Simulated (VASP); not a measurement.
# Li2Al (Cmcm) in VASP: single point with r2SCAN

Aim: the single point of Li2Al with r2SCAN.

All numbers are computed with VASP 6.6.1; they aren't measurements. Logs are shortened: lines on timing, memory, paths and dates and some standing lists are left out, and cuts for length are marked.

## (1) The cell of the first run

It takes space group Cmcm (No. 63, orthorhombic). The conventional cell has a = 4.621 Å, b = 9.639 Å, c = 4.460 Å, α = 90.00°, β = 90.00°, γ = 90.00°. Within 3.6 Å of Li (site symmetry m2m) lie 9 Li at 2.73 to 3.37 Å and 5 Al at 2.75 to 3.04 Å. Within 3.6 Å of Li (site symmetry m2m) lie 7 Li at 2.73 to 3.37 Å and 7 Al at 2.81 to 3.23 Å. Al (site symmetry m2m) has 2 Al at 2.66 Å and 12 Li at 2.75 to 3.23 Å within 3.5 Å.

## (2) Single point, r2SCAN

Contents of POSCAR:

```
Li2Al
1.0
    2.3106480760     -4.8196168305      0.0000000000
    2.3106480760      4.8196168305      0.0000000000
    0.0000000000      0.0000000000      4.4598922809
Li Al
4 2
Direct
    0.2409979683      0.7590020317      0.2500000000
    0.7590020317      0.2409979683      0.7500000000
    0.5903246125      0.4096753875      0.2500000000
    0.4096753875      0.5903246125      0.7500000000
    0.9251243649      0.0748756351      0.2500000000
    0.0748756351      0.9251243649      0.7500000000
```

Contents of INCAR.step1:

```
PREC = Accurate
ENCUT = 520
ISMEAR = 0
SIGMA = 0.1
LREAL = False
LASPH = True
NELM = 100
NBANDS = 18
GGA = PE
ALGO = Normal
EDIFF = 1E-4
LWAVE = True
LCHARG = False
```

Contents of INCAR.step2:

```
PREC = Accurate
ENCUT = 520
EDIFF = 1E-6
ISMEAR = 0
SIGMA = 0.1
LREAL = False
LASPH = True
NELM = 100
ALGO = Normal
ISIF = 2
LWAVE = False
LCHARG = False
METAGGA = R2SCAN
LMIXTAU = True
NBANDS = 18
ISTART = 1
```

Contents of KPOINTS:

```
regular mesh
0
Gamma
  8 8 8
```

Potentials or basis: VASP PAW PBE potentials, release 64 (Li_sv, Al).

Started as:

```bash
$ cat potpaw_PBE.64/Li_sv/POTCAR potpaw_PBE.64/Al/POTCAR > POTCAR
$ cp INCAR.step1 INCAR
$ mpirun -np 1 vasp_std > vasp.out
$ cp INCAR.step2 INCAR
$ mpirun -np 1 vasp_std > vasp.out
```

OUTCAR:

```text
PREC = Accurate
   ENCUT = 520
   EDIFF = 1E-6
   ISMEAR = 0
   LREAL = False
   LASPH = True
   NELM = 100
   ISIF = 2
   METAGGA = R2SCAN
   ISTART = 1

 ion  position               nearest neighbor table
   1  0.241  0.759  0.250-   6 2.75   6 2.75   5 2.91   5 2.91
   2  0.759  0.241  0.750-   5 2.75   5 2.75   6 2.91   6 2.91
   3  0.590  0.410  0.250-   5 2.81   5 2.81
   4  0.410  0.590  0.750-   6 2.81   6 2.81
   5  0.925  0.075  0.250-   6 2.66   6 2.66   2 2.75   2 2.75   3 2.81   3 2.81   1 2.91   1 2.91

   6  0.075  0.925  0.750-   5 2.66   5 2.66   1 2.75   1 2.75   4 2.81   4 2.81   2 2.91   2 2.91

  LATTYP: Found a base centered orthorhombic cell.
 ALAT       =     4.6212961520
 B/A-ratio  =     2.0858290280
 C/A-ratio  =     0.9650738958

  Lattice vectors:

 A1 = (   2.3106480760,  -4.8196168305,   0.0000000000)
 A2 = (   2.3106480760,   4.8196168305,   0.0000000000)
 A3 = (   0.0000000000,   0.0000000000,   4.4598922809)

Analysis of symmetry for initial positions (statically):
=====================================================================
 Subroutine PRICEL returns:
 Original cell was already a primitive cell.

 Routine SETGRP: Setting up the symmetry group for a
 base centered orthorhombic supercell.

 Subroutine GETGRP returns: Found  8 space group operations
 (whereof  4 operations were pure point group operations)
 out of a pool of  8 trial point group operations.

The static configuration has the point symmetry C_2h.
 The point group associated with its full space group is D_2h.

Analysis of symmetry for dynamics (positions and initial velocities):
=====================================================================
 Subroutine PRICEL returns:
 Original cell was already a primitive cell.

 Routine SETGRP: Setting up the symmetry group for a
 base centered orthorhombic supercell.

 Subroutine GETGRP returns: Found  8 space group operations
 (whereof  4 operations were pure point group operations)
 out of a pool of  8 trial point group operations.

The dynamic configuration has the point symmetry C_2h.
 The point group associated with its full space group is D_2h.

 Subroutine INISYM returns: Found  8 space group operations
 (whereof  4 operations are pure point group operations),
 and found     1 'primitive' translations

----------------------------------------------------------------------------------------

                                     Primitive cell

  volume of cell :      99.3346

  direct lattice vectors                    reciprocal lattice vectors
     2.310648076 -4.819616831  0.000000000     0.216389508 -0.103742687  0.000000000
     2.310648076  4.819616831  0.000000000     0.216389508  0.103742687  0.000000000
     0.000000000  0.000000000  4.459892281     0.000000000  0.000000000  0.224220662

  length of vectors
     5.344885492  5.344885492  4.459892281     0.239972841  0.239972841  0.224220662

  position of ions in fractional coordinates (direct lattice)
     0.240997968  0.759002032  0.250000000
     0.759002032  0.240997968  0.750000000
     0.590324612  0.409675388  0.250000000
     0.409675388  0.590324612  0.750000000
     0.925124365  0.074875635  0.250000000
     0.074875635  0.925124365  0.750000000

  ion indices of the primitive-cell ions
   primitive index   ion index
                 1           1
                 2           2
                 3           3
                 4           4
                 5           5
                 6           6

----------------------------------------------------------------------------------------

 KPOINTS: regular mesh

Automatic generation of k-mesh.
 Grid dimensions read from file:
 generate k-points for:    8    8    8

 Generating k-lattice:

  Cartesian coordinates                     Fractional coordinates (reciprocal lattice)
     0.027048688 -0.012967836  0.000000000     0.125000000 -0.000000000  0.000000000
     0.027048688  0.012967836  0.000000000    -0.000000000  0.125000000  0.000000000
     0.000000000  0.000000000  0.028027583     0.000000000  0.000000000  0.125000000

  Length of vectors
     0.029996605  0.029996605  0.028027583

  Shift w.r.t. Gamma in fractional coordinates (k-lattice)
     0.000000000  0.000000000  0.000000000

 Subroutine IBZKPT returns following result:
 ===========================================

 Found    105 irreducible k-points:

 Following reciprocal coordinates:
            Coordinates               Weight
  0.000000  0.000000  0.000000      1.000000
  0.125000  0.000000  0.000000      4.000000
  0.250000  0.000000  0.000000      4.000000
  0.375000  0.000000  0.000000      4.000000
  0.500000  0.000000  0.000000      2.000000
  0.125000  0.125000  0.000000      2.000000
[... 16 lines left out ...]
  0.125000  0.000000  0.125000      8.000000
  0.250000  0.000000  0.125000      8.000000
 [... further k-points ...]
   k-points           NKPTS =    105   k-points in BZ     NKDIM =    105   number of bands    NBANDS=     18
   number of dos      NEDOS =    301   number of ions     NIONS =      6
   total plane-waves  NPLWV =  57600
   dimension x,y,z NGX =    40 NGY =   40 NGZ =   36
   dimension x,y,z NGXF=    80 NGYF=   80 NGZF=   72
   ions per type =               4   2
   NGX,Y,Z   is equivalent  to a cutoff of  12.44, 12.44, 13.42 a.u.
   NGXF,Y,Z  is equivalent  to a cutoff of  24.88, 24.88, 26.84 a.u.
 SYSTEM =  unknown system
   PREC   = accura    normal or accurate (medium, high low for compatibility)
   ISTART =      1    job   : 0-new  1-cont  2-samecut
   ICHARG =      0    charge: 1-file 2-atom 10-const
   ISPIN  =      1    spin polarized calculation?
   LNONCOLLINEAR =      F non collinear calculations
   LSORBIT =      F    spin-orbit coupling
   LASPH  =      T    aspherical Exc in radial PAW
   ENCUT  =  520.0 eV  38.22 Ry    6.18 a.u.   9.94  9.94  8.29*2*pi/ulx,y,z
   NELM   =    100;   NELMIN=  2; NELMDL=  0     # of ELM steps
   EDIFF  = 0.1E-05   stopping-criterion for ELM
   LREAL  =      F    real-space projection
   EDIFFG = 0.1E-04   stopping-criterion for IOM
   NSW    =      0    number of steps for IOM
   IBRION =     -1    ionic relax: 0-MD 1-quasi-New 2-CG
   NFREE  =      0    steps in history (QN), initial steepest desc. (CG)
   ISIF   =      2    stress and relaxation
   ISYM   =      2    0-nonsym 1-usesym 2-fastsym
   POTIM  = 0.5000    time-step for ionic-motion
   TEBEG  =    0.0;   TEEND  =   0.0 temperature during run
   PSTRESS=    0.0 pullay stress
   NELECT =      18.0000    total number of electrons
   NUPDOWN=      -1.0000    fix difference up-down
   EMIN   =  10.00;   EMAX   =-10.00  energy-range for DOS
   EFERMI =   0.00;   METHOD = LEGACY
   ISMEAR =     0;   SIGMA  =   0.10  broadening in eV -4-tet -1-fermi 0-gaus
   EFERMI_NEDOS =   21; number of points for ismear=-14 and -15
   IALGO  =     38    algorithm
   IMIX   =      4    mixing-type and parameters
     AMIX     =   0.40;   BMIX     =  1.00
     AMIX_MAG =   1.60;   BMIX_MAG =  1.00
  volume/ion in A,a.u.               =      16.56       111.72
  Fermi-wavevector in a.u.,A,eV,Ry     =   0.926400  1.750643 11.676763  0.858218
  Thomas-Fermi vector in A             =   2.052359
   LORBIT       =      0    0 simple, 1 ext, 2 COOP (PROOUT), +10 PAW based schemes
   METAGGA = R2SCAN    functional components
   LHFCALC =     F    Hartree Fock is set to
   AEXX    =    0.0000 exact exchange contribution
   IVDW    =     0    specifies the selected vdW correction
   LEPSILON=     F    determine dielectric tensor
   LRPA    =     F    only Hartree local field effects (RPA)
 non-spin polarized calculation
 Gauss-broadening in eV      SIGMA  =   0.10
  energy-cutoff  :      520.00
  volume of cell :       99.33
 maximum number of plane-waves:      2698
   NGX = 19   NGY = 19   NGZ = 17

 number of electron      18.0000017 magnetization

 Free energy of the ion-electron system (eV)
  ---------------------------------------------------
  ext. energy  EPLUGINS =         0.00000000
  ---------------------------------------------------
  free energy    TOTEN  =       -24.08273073 eV

  energy without entropy =      -24.07205111  energy(sigma->0) =      -24.07739092

 E-fermi :   3.0747     XC(G=0):  -8.9817

 val. band max:        3.0744179674   @ k =  -0.2500   0.2500   0.3750
 cond. band min:       3.0789186321   @ k =  -0.2500   0.1250   0.2500
 fundamental gap:      0.0045006647
 Fermi energy:         3.0747113178

 k-point     1 :       0.0000    0.0000    0.0000
  band No.  band energies     occupation
      1     -44.6877      2.00000
      2     -44.6717      2.00000
      3     -44.3634      2.00000
      4     -44.3569      2.00000
      5      -4.4627      2.00000
      6       1.1152      2.00000
[... 10 lines left out ...]
     17      10.8989      0.00000
     18      10.9776      0.00000

 k-point     2 :       0.1250    0.0000    0.0000
  band No.  band energies     occupation
      1     -44.6876      2.00000
      2     -44.6717      2.00000
      3     -44.3632      2.00000
      4     -44.3571      2.00000
      5      -4.3845      2.00000
      6       0.8327      2.00000
[... 10 lines left out ...]
     17       9.5318      0.00000
     18      10.7080      0.00000

 k-point     3 :       0.2500    0.0000    0.0000
  band No.  band energies     occupation
      1     -44.6872      2.00000
      2     -44.6719      2.00000
      3     -44.3627      2.00000
      4     -44.3580      2.00000
      5      -4.1705      2.00000
      6       0.2396      2.00000
[... 412 lines left out ...]
 k-point    23 :       0.1250    0.0000    0.1250
  band No.  band energies     occupation
      1     -44.6869      2.00000
      2     -44.6723      2.00000
      3     -44.3630      2.00000
      4     -44.3574      2.00000
      5      -4.2736      2.00000
      6       0.4788      2.00000
[... 10 lines left out ...]
     17       9.7971      0.00000
     18      10.5701      0.00000

 k-point    24 :       0.2500    0.0000    0.1250
  band No.  band energies     occupation
      1     -44.6866      2.00000
      2     -44.6724      2.00000
      3     -44.3625      2.00000
      4     -44.3582      2.00000
      5      -4.0579      2.00000
      6       0.2173      2.00000
[... 10 lines left out ...]
     17       9.7820      0.00000
     18      10.6321      0.00000

 [... further k-points ...]

------------------------ aborting loop because EDIFF is reached ----------------------------------------

  FORCE on cell =-STRESS in cart. coord.  units (eV):
  Direction    XX          YY          ZZ          XY          YZ          ZX
  --------------------------------------------------------------------------------------
  -------------------------------------------------------------------------------------
  Total       -0.1531867     -0.3465076     -0.2437345      0.0000000      0.0000000      0.0000000
  in kB       -2.4707619     -5.5888526     -3.9312154      0.0000000      0.0000000      0.0000000
  external PRESSURE =      -3.9969433 kB  Pullay stress =       0.0000000 kB

 VOLUME and BASIS-vectors are now :
 -----------------------------------------------------------------------------
  energy-cutoff  :      520.00
  volume of cell :       99.33
      direct lattice vectors                 reciprocal lattice vectors
     2.310648076 -4.819616831  0.000000000     0.216389508 -0.103742687  0.000000000
     2.310648076  4.819616831  0.000000000     0.216389508  0.103742687  0.000000000
     0.000000000  0.000000000  4.459892281     0.000000000  0.000000000  0.224220662

 POSITION                                       TOTAL-FORCE (eV/Angst)
 -----------------------------------------------------------------------------------
      2.31065      2.49658      1.11497         0.000000      0.017309      0.000000
      2.31065     -2.49658      3.34492         0.000000     -0.017309      0.000000
      2.31065     -0.87066      1.11497         0.000000     -0.000595     -0.000000
      2.31065      0.87066      3.34492         0.000000      0.000595      0.000000
      2.31065     -4.09787      1.11497         0.000000      0.005719      0.000000
      2.31065      4.09787      3.34492         0.000000     -0.005719     -0.000000
 -----------------------------------------------------------------------------------
    total drift:                               -0.000000     -0.000000     -0.000000

  FREE ENERGIE OF THE ION-ELECTRON SYSTEM (eV)
  ---------------------------------------------------
  free  energy   TOTEN  =       -24.0827307338 eV

  energy  without entropy=      -24.0720511136  energy(sigma->0) =      -24.07739092
```

Run time: 36 min. Hardware: 1 thread of AMD EPYC 7R43 (Zen 3), shared host; peak memory 0.3 GiB.

Results:

```yaml
Free_energy: -24.0827 eV
Largest_force: 0.017 eV/Å
Band_gap_on_the_k_mesh: zero (bands 9 and 10 overlap by 3.17 eV)
```

Forces in eV/Å, atoms in the order of the input:
```
Li   0.000  0.017  0.000
Li   0.000 -0.017  0.000
Li   0.000 -0.001  0.000
Li   0.000  0.001  0.000
Al   0.000  0.006  0.000
Al   0.000 -0.006  0.000
```

Levels at points of the mesh, in eV from the Fermi level:
| k point | band 5 | band 6 | band 7 | band 8 | band 9 | band 10 | band 11 | band 12 | band 13 | band 14 |
| --- | --- | --- | --- | --- | --- | --- | --- | --- | --- | --- |
| (0.00, 0.00, 0.00) | -7.54 | -1.96 | -1.34 | -0.89 | -0.33 | 0.91 | 1.56 | 2.37 | 3.06 | 5.03 |
| (0.50, 0.00, 0.00) | -6.84 | -3.78 | -2.23 | -1.27 | -0.15 | 1.74 | 2.08 | 2.39 | 4.35 | 4.50 |
| (0.50, 0.50, 0.00) | -7.01 | -4.61 | -1.45 | -0.42 | 1.23 | 1.61 | 1.91 | 2.37 | 4.75 | 5.40 |
| (0.00, 0.00, 0.50) | -5.79 | -5.79 | -0.40 | -0.40 | 1.35 | 1.35 | 1.50 | 1.50 | 2.97 | 2.97 |
| (0.50, 0.00, 0.50) | -5.01 | -5.01 | -2.12 | -2.12 | -1.20 | -1.20 | 2.07 | 2.07 | 6.03 | 6.03 |
| (0.50, 0.50, 0.50) | -5.32 | -5.32 | -2.67 | -2.67 | 0.46 | 0.46 | 3.04 | 3.04 | 6.95 | 6.95 |

Caveat: the cutoff is under 1.25 times the usual one of these potentials, so pressure, stress and relaxed cells hold a basis-set (Pulay) error; the PAW data sets were made with another functional, which shifts forces and pressure a little.
